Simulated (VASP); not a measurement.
# Band gap of BaWO4 at several levels of theory

How does the band gap of BaWO4 depend on the functional? The starting structure is a cell with measured lattice constants from the literature and the atomic positions of a computed structure of the Materials Project. The atoms were first relaxed with LDA in that cell, in a run that isn't shown, and the relaxed structure is the one below. Meshes and data sets differ where the inputs say so.

Main program and level: VASP 6.6.1; Kohn-Sham DFT with plane waves and PAW; 9 levels of theory, named at each step.

## (1) The starting structure

It takes space group I4_1/a (No. 88, tetragonal). Conventional cell: a = 5.630 Å, b = 5.630 Å, c = 12.750 Å, α = 90.00°, β = 90.00°, γ = 90.00°. W has 4 O at 1.79 Å nearest. Nearest to Ba lie 8 O at 2.75 to 2.78 Å. Nearest to O lie 1 W at 1.79 Å and 2 Ba at 2.75 to 2.78 Å. Farther neighbours and most contacts between anions are not listed.

## (2) Bands with LDA

LDA, the lowest rung, knows the local density alone.

The input, INCAR:

```
SYSTEM = BaWO4
PREC = Accurate
ENCUT = 460
EDIFF = 1E-06
NELM = 100
ISMEAR = 0
SIGMA = 0.03
LREAL = .FALSE.
ALGO = Normal
GGA = CA
NBANDS = 68
LASPH = .TRUE.
LORBIT = 11
LWAVE = .FALSE.
LCHARG = .FALSE.
KPAR = 16
```

The input, POSCAR:

```
BaWO4
1.0
   -2.8150000000      2.8150000000      6.3750000000
    2.8150000000     -2.8150000000      6.3750000000
    2.8150000000      2.8150000000     -6.3750000000
W Ba O
2 2 8
Direct
    0.0000000000      0.0000000000      0.0000000000
    0.7500000000      0.2500000000      0.5000000000
    0.5000000000      0.5000000000      0.0000000000
    0.2500000000      0.7500000000      0.5000000000
    0.5974793108      0.2029774943      0.1430022771
    0.7970225057      0.9400247827      0.3945018165
    0.9529774943      0.3099752173      0.1054981835
    0.2044770338      0.8474793108      0.8945018165
    0.5455229662      0.4025206892      0.6054981835
    0.0599752173      0.4544770338      0.8569977229
    0.6900247827      0.7955229662      0.6430022771
    0.1525206892      0.0470225057      0.3569977229
```

The input, KPOINTS:

```
Automatic mesh
0
Gamma
6 6 6
0 0 0
```

The input, KPOINTS_OPT:

```
Line mode
8
Line-mode
Reciprocal
  0.00000000   0.00000000   0.00000000 GAMMA
  0.00000000   0.00000000   0.50000000 X

  0.00000000   0.00000000   0.50000000 X
 -0.09749143   0.09749143   0.50000000 Y

 -0.09749143   0.09749143   0.50000000 Y
 -0.29874571   0.29874571   0.29874571 S

 -0.29874571   0.29874571   0.29874571 S
  0.00000000   0.00000000   0.00000000 GAMMA

  0.00000000   0.00000000   0.00000000 GAMMA
  0.50000000   0.50000000  -0.50000000 Z

  0.50000000   0.50000000  -0.50000000 Z
  0.29874571   0.70125429  -0.29874571 S1

  0.29874571   0.70125429  -0.29874571 S1
  0.00000000   0.50000000   0.00000000 N

  0.00000000   0.50000000   0.00000000 N
  0.25000000   0.25000000   0.25000000 P

  0.25000000   0.25000000   0.25000000 P
  0.50000000   0.50000000  -0.09749143 Y1

  0.50000000   0.50000000  -0.09749143 Y1
  0.50000000   0.50000000  -0.50000000 Z

  0.00000000   0.00000000   0.50000000 X
  0.25000000   0.25000000   0.25000000 P
```

Potentials, in the order of the species: W, Ba_sv and O (LDA family, release 64).

On the command line:

```bash
mpirun -np 16 vasp_std
```

The log of the run:

```text
[banner, memory and clock lines left out]
running   16 mpi-ranks, on    1 nodes
 distrk:  each k-point on    1 cores,   16 groups
 distr:  one band on    1 cores,    1 groups

 POSCAR found type information on POSCAR W BaO
 POSCAR found :  3 types and      12 ions
|                                                                             |
|           W    W    AA    RRRRR   N    N  II  N    N   GGGG   !!!           |
|           W    W   A  A   R    R  NN   N  II  NN   N  G    G  !!!           |
|           W    W  A    A  R    R  N N  N  II  N N  N  G       !!!           |
|           W WW W  AAAAAA  RRRRR   N  N N  II  N  N N  G  GGG   !            |
|           WW  WW  A    A  R   R   N   NN  II  N   NN  G    G                |
|           W    W  A    A  R    R  N    N  II  N    N   GGGG   !!!           |
|                                                                             |
|     For optimal performance we recommend to set                             |
|       NCORE = 2 up to number-of-cores-per-socket                            |
|     NCORE specifies how many cores store one orbital (NPAR=cpu/NCORE).      |
|     This setting can greatly improve the performance of VASP for DFT.       |
|     The default, NCORE=1 might be grossly inefficient on modern             |
|     multi-core architectures or massively parallel machines. Do your        |
|     Unfortunately you need to use the default for GW and RPA                |
|     calculations (for HF NCORE is supported but not extensively tested      |
|     yet).                                                                   |
|                                                                             |

 LDA part: xc-table for (Slater(with rela. corr.)+CA(PZ))
 , standard interpolation
 POSCAR, INCAR and KPOINTS ok, starting setup
 FFT: planning ... GRIDC
 FFT: planning ... GRID_SOFT
 FFT: planning ... GRID
 WAVECAR not read
 entering main loop
       N       E                     dE             d eps       ncg     rms          rms(c)
DAV:   1     0.419018773954E+03    0.41902E+03   -0.36466E+04  4976   0.982E+02
DAV:   2    -0.100155784626E+03   -0.51917E+03   -0.49484E+03  6428   0.254E+02
DAV:   3    -0.131248575272E+03   -0.31093E+02   -0.30782E+02  5840   0.615E+01
DAV:   4    -0.131922381759E+03   -0.67381E+00   -0.67189E+00  7196   0.764E+00
DAV:   5    -0.131926927359E+03   -0.45456E-02   -0.45449E-02  5800   0.664E-01    0.813E+01
DAV:   6    -0.111987962074E+03    0.19939E+02   -0.71344E+01  5948   0.329E+01    0.181E+01
DAV:   7    -0.110398564701E+03    0.15894E+01   -0.12205E+01  5772   0.157E+01    0.268E+01
DAV:   8    -0.110014017925E+03    0.38455E+00   -0.14582E+00  5980   0.627E+00    0.132E+01
DAV:   9    -0.109787079368E+03    0.22694E+00   -0.19179E-01  5912   0.254E+00    0.774E-01
DAV:  10    -0.109782453886E+03    0.46255E-02   -0.33899E-02  5944   0.606E-01    0.556E-01
DAV:  11    -0.109781338634E+03    0.11153E-02   -0.22372E-03  5928   0.194E-01    0.454E-01
DAV:  12    -0.109781325764E+03    0.12870E-04   -0.22035E-04  5788   0.756E-02    0.244E-02
DAV:  13    -0.109781328348E+03   -0.25837E-05   -0.26737E-05  5576   0.166E-02    0.185E-02
DAV:  14    -0.109781328604E+03   -0.25576E-06   -0.30739E-06  4688   0.727E-03
   1 F= -.10978133E+03 E0= -.10978133E+03  d E =-.172981E-22
 Start KPOINTS_OPT (optional k-point list driver)
k-point batch [1-36\88]
       N       E                     dE             ncg
DAV:   1    -0.171462997978E+04   -0.45706E+05     4904
DAV:   2    -0.192160160726E+05   -0.17501E+05     6296
DAV:   3    -0.203404280330E+05   -0.11244E+04     5736
DAV:   4    -0.203653420794E+05   -0.24914E+02     7244
DAV:   5    -0.203654861380E+05   -0.14406E+00     5840
DAV:   6    -0.203654899664E+05   -0.38284E-02     6320
DAV:   7    -0.203654900559E+05   -0.89486E-04     5700
DAV:   8    -0.203654900590E+05   -0.30337E-05     4216
DAV:   9    -0.203654900592E+05   -0.21262E-06     3356
[...]
k-point batch [73-88\88]
       N       E                     dE             ncg
DAV:   1     0.335117549361E+05   -0.27040E+05     2192
DAV:   2     0.256801286215E+05   -0.78316E+04     2808
DAV:   3     0.251789828446E+05   -0.50115E+03     2528
DAV:   4     0.251678791761E+05   -0.11104E+02     3232
DAV:   5     0.251678050437E+05   -0.74132E-01     2520
DAV:   6     0.251678029081E+05   -0.21356E-02     2756
DAV:   7     0.251678028747E+05   -0.33392E-04     2464
DAV:   8     0.251678028737E+05   -0.10427E-05     1892
DAV:   9     0.251678028736E+05   -0.81964E-07     1404
```

Wall time 5.4 min (16 MPI ranks of Intel Xeon Platinum 8259CL at 2.50GHz (Skylake/Cascade Lake), shared host); peak memory 12 GiB.

The logs omit lines about the potential files and the build; timing stands in the text.

OUTCAR, selected parts (step 2):

```text
ion  position               nearest neighbor table
   1  0.000  0.000  0.000-  12 1.79   7 1.79   8 1.79  11 1.79   3 3.98   3 3.98   3 3.98   3 3.98

  LATTYP: Found a body centered tetragonal cell.
 ALAT       =     5.6300000000
 C/A-ratio  =     2.2646536412

 Subroutine GETGRP returns: Found  8 space group operations
 (whereof  4 operations were pure point group operations)

The static configuration has the point symmetry S_4 .
 The point group associated with its full space group is C_4h.

 Found     36 irreducible k-points:

   k-points           NKPTS =     36   k-points in BZ     NKDIM =     36   number of bands    NBANDS=     68

   dimension x,y,z NGX =    54 NGY =   54 NGZ =   54
   dimension x,y,z NGXF=   108 NGYF=  108 NGZF=  108

   ENCUT  =  460.0 eV  33.81 Ry    5.81 a.u.  13.14 13.14 13.14*2*pi/ulx,y,z

   NELECT =      80.0000    total number of electrons

 k-points in reciprocal lattice and weights: Automatic mesh
   0.00000000  0.00000000  0.00000000       0.005
   0.16666667 -0.00000000  0.00000000       0.037
   0.33333333  0.00000000  0.00000000       0.037
   0.50000000 -0.00000000  0.00000000       0.019
   0.16666667  0.16666667  0.00000000       0.037
   0.33333333  0.16666667  0.00000000       0.037
  -0.33333333 -0.16666667  0.50000000       0.037
   0.50000000  0.16666667  0.00000000       0.037
   0.50000000 -0.16666667 -0.33333333       0.037
[...]
-0.33333333 -0.33333333  0.33333333       0.009
   0.50000000  0.50000000  0.50000000       0.005

 average (electrostatic) potential at core
       1 -45.3574       2 -45.3574       3 -35.6278       4 -35.6278       5 -74.3409
       6 -74.3409       7 -74.3409       8 -74.3409       9 -74.3409      10 -74.3409
      11 -74.3409      12 -74.3409

 E-fermi :   0.0421

 k-point     1 :       0.0000    0.0000    0.0000
  band No.  band energies     occupation
    ...
     36      -0.6437      2.00000
     37      -0.6437      2.00000
     38      -0.4165      2.00000
     39      -0.1562      2.00000
     40      -0.1562      2.00000
     41       4.4701      0.00000
     42       4.6718      0.00000
     43       4.9118      0.00000
     44       5.0435      0.00000
     45       5.1288      0.00000
    ...

 k-point     2 :       0.1667   -0.0000    0.0000
  band No.  band energies     occupation
    ...
     36      -0.7086      2.00000
     37      -0.6430      2.00000
     38      -0.4238      2.00000
     39      -0.2293      2.00000
     40      -0.1916      2.00000
     41       4.5392      0.00000
     42       4.6876      0.00000
     43       4.9188      0.00000
     44       5.0479      0.00000
     45       5.3960      0.00000
    ...

 k-point     3 :       0.3333    0.0000    0.0000
  band No.  band energies     occupation
    ...
     36      -0.6757      2.00000
     37      -0.5999      2.00000
     38      -0.5345      2.00000
     39      -0.3545      2.00000
     40      -0.2399      2.00000
     41       4.6689      0.00000
     42       4.7979      0.00000
     43       4.8662      0.00000
     44       5.0185      0.00000
     45       5.8733      0.00000
    ...

  Total       -4.4499988     -4.4499988     -5.1931077      0.0000000      0.0000000      0.0000000
  in kB      -35.2836491    -35.2836491    -41.1756942      0.0000002      0.0000000      0.0000000
  external PRESSURE =     -37.2476642 kB  Pullay stress =       0.0000000 kB

  energy-cutoff  :      460.00
  volume of cell :      202.07
      direct lattice vectors                 reciprocal lattice vectors
    -2.815000000  2.815000000  6.375000000     0.000000000  0.177619893  0.078431373
     2.815000000 -2.815000000  6.375000000     0.177619893  0.000000000  0.078431373
     2.815000000  2.815000000 -6.375000000     0.177619893  0.177619893  0.000000000

 POSITION                                       TOTAL-FORCE (eV/Angst)
 -----------------------------------------------------------------------------------
      0.00000      0.00000      0.00000         0.000000     -0.000000     -0.000000
     -0.00000      2.81500      3.18750        -0.000000      0.000000     -0.000000
      0.00000      0.00000      6.37500        -0.000000     -0.000000     -0.000000
      2.81500     -0.00000      3.18750         0.000000     -0.000000     -0.000000
     -0.70797      1.51307      4.19127        -0.004176     -0.008524     -0.017006
      1.51307      0.70797      8.55873        -0.008524      0.004176      0.017006
     -1.51307      2.10703      7.37877         0.008524     -0.004176     -0.017006
      4.32807      0.70797      1.00377        -0.008524      0.004176     -0.017006
      1.30193      2.10703      2.18373         0.008524     -0.004176      0.017006
      3.52297      1.30193     -2.18373         0.004176      0.008524     -0.017006
      2.10703      1.51307      5.37123        -0.004176     -0.008524      0.017006
      0.70797      1.30193     -1.00377         0.004176      0.008524      0.017006
 -----------------------------------------------------------------------------------
    total drift:                               -0.000000     -0.000000      0.000000

  FREE ENERGIE OF THE ION-ELECTRON SYSTEM (eV)
  ---------------------------------------------------
  free  energy   TOTEN  =      -109.7813286035 eV

  energy  without entropy=     -109.7813286035  energy(sigma->0) =     -109.78132860

 total charge
# of ion       s       p       d       tot
------------------------------------------
    1        0.798   1.016   4.588   6.402
    2        0.798   1.016   4.588   6.402
    3        1.996   5.625   0.237   7.858
    4        1.996   5.625   0.237   7.858
    5        1.572   3.433   0.000   5.004
    6        1.572   3.433   0.000   5.004
    7        1.572   3.433   0.000   5.004
    8        1.572   3.433   0.000   5.004
    9        1.572   3.433   0.000   5.004
   10        1.572   3.433   0.000   5.004
   11        1.572   3.433   0.000   5.004
   12        1.572   3.433   0.000   5.004
--------------------------------------------------
tot         18.161  40.741   9.652  68.553

[... 3 further parts left out ...]
```

Spin-orbit coupling is off here; with elements this heavy it can split and shift levels by tenths of an eV. At this level the cell is under a tension of 3.7 GPa, so at these settings it is away from equilibrium. The data set W keeps the semicore shell frozen, which is cheaper and a little less accurate.

LDA gives a least gap of 4.591 eV, and a least direct gap of 4.626 eV.

## (3) Bands with PBE

PBE, the usual starting point, adds the gradient of the density.

Changes to INCAR since step 2:

```diff
@@ -9,3 +9,3 @@
 ALGO = Normal
-GGA = CA
+GGA = PE
 NBANDS = 68
```

POSCAR is that of step 2.

KPOINTS is that of step 2.

KPOINTS_OPT is that of step 2.

Potentials, in the order of the species: W, Ba_sv and O (PBE family, release 64).

On the command line:

```bash
mpirun -np 16 vasp_std
```

The log of the run:

```text
[banner, memory and clock lines left out]
running   16 mpi-ranks, on    1 nodes
[...]
[... a notice as in an earlier step ...]

 LDA part: xc-table for (Slater+PW92), standard interpolation
 POSCAR, INCAR and KPOINTS ok, starting setup
[...]
entering main loop
       N       E                     dE             d eps       ncg     rms          rms(c)
DAV:   1     0.444446736389E+03    0.44445E+03   -0.36526E+04  4976   0.983E+02
DAV:   2    -0.900103718786E+02   -0.53446E+03   -0.50808E+03  6436   0.261E+02
DAV:   3    -0.122965587982E+03   -0.32955E+02   -0.32610E+02  5896   0.653E+01
DAV:   4    -0.123658528471E+03   -0.69294E+00   -0.69095E+00  7148   0.855E+00
[...]
DAV:  13    -0.100988913802E+03   -0.18003E-04   -0.23048E-05  6384   0.181E-02    0.609E-02
DAV:  14    -0.100988918162E+03   -0.43592E-05   -0.74165E-06  5032   0.113E-02    0.225E-02
DAV:  15    -0.100988918289E+03   -0.12729E-06   -0.58664E-07  4432   0.358E-03
   1 F= -.10098892E+03 E0= -.10098892E+03  d E =-.123866E-19
 Start KPOINTS_OPT (optional k-point list driver)
k-point batch [1-36\88]
       N       E                     dE             ncg
DAV:   1    -0.400415708882E+03   -0.44391E+05     4904
DAV:   2    -0.184969190740E+05   -0.18097E+05     6280
DAV:   3    -0.196898483618E+05   -0.11929E+04     5792
DAV:   4    -0.197150914500E+05   -0.25243E+02     7108
DAV:   5    -0.197152791090E+05   -0.18766E+00     5896
DAV:   6    -0.197152845098E+05   -0.54008E-02     6252
DAV:   7    -0.197152846206E+05   -0.11083E-03     5736
DAV:   8    -0.197152846239E+05   -0.32973E-05     4516
DAV:   9    -0.197152846241E+05   -0.18940E-06     3468
[...]
k-point batch [73-88\88]
       N       E                     dE             ncg
DAV:   1     0.340956099832E+05   -0.26456E+05     2192
DAV:   2     0.259990611185E+05   -0.80965E+04     2800
DAV:   3     0.254680864345E+05   -0.53097E+03     2536
DAV:   4     0.254567674816E+05   -0.11319E+02     3240
DAV:   5     0.254566897864E+05   -0.77695E-01     2528
DAV:   6     0.254566875316E+05   -0.22547E-02     2728
DAV:   7     0.254566874932E+05   -0.38427E-04     2504
DAV:   8     0.254566874920E+05   -0.12265E-05     1968
DAV:   9     0.254566874919E+05   -0.75699E-07     1472
```

Wall time 5.8 min (16 MPI ranks); peak memory 12 GiB.

OUTCAR, selected parts (step 3):

```text
  Total        5.2874866      5.2874866      4.6320210      0.0000001      0.0000000      0.0000000
  in kB       41.9240165     41.9240165     36.7268877      0.0000005      0.0000000      0.0000000
  external PRESSURE =      40.1916402 kB  Pullay stress =       0.0000000 kB

 POSITION                                       TOTAL-FORCE (eV/Angst)
 -----------------------------------------------------------------------------------
      0.00000      0.00000      0.00000         0.000000     -0.000000      0.000000
     -0.00000      2.81500      3.18750         0.000000     -0.000000      0.000000
      0.00000      0.00000      6.37500         0.000000     -0.000000      0.000000
      2.81500     -0.00000      3.18750         0.000000     -0.000000     -0.000000
     -0.70797      1.51307      4.19127        -0.229712     -0.443791      0.313824
      1.51307      0.70797      8.55873        -0.443791      0.229712     -0.313824
     -1.51307      2.10703      7.37877         0.443791     -0.229712      0.313824
      4.32807      0.70797      1.00377        -0.443791      0.229712      0.313824
      1.30193      2.10703      2.18373         0.443791     -0.229712     -0.313824
      3.52297      1.30193     -2.18373         0.229712      0.443791      0.313824
      2.10703      1.51307      5.37123        -0.229712     -0.443791     -0.313824
      0.70797      1.30193     -1.00377         0.229712      0.443791     -0.313824
 -----------------------------------------------------------------------------------
    total drift:                               -0.000000     -0.000000      0.000000

  FREE ENERGIE OF THE ION-ELECTRON SYSTEM (eV)
  ---------------------------------------------------
  free  energy   TOTEN  =      -100.9889182888 eV

  energy  without entropy=     -100.9889182888  energy(sigma->0) =     -100.98891829

[... 2 parts as in an earlier step ...]

[... 1 further part left out ...]
[key lines of the parts left out:]
E-fermi :   0.3281
```

PBE gives a least gap of 4.702 eV, and a least direct gap of 4.728 eV. The least gap is +0.112 eV from that of LDA.

(Part 1 of 3 ends here.)

[Lines on the potential files, build, host, timing and source positions are cut from VASP's logs without a mark.]

[Logs are printed without paths, hosts, clocks, repeated set-up lines and the standing remarks that a program may print on its own settings, such as how far it seeks lower states.]

[Hosts, paths, dates, database ids (printed as entryN), source tags and the programs' standing remarks are cut or masked in the printed files.]
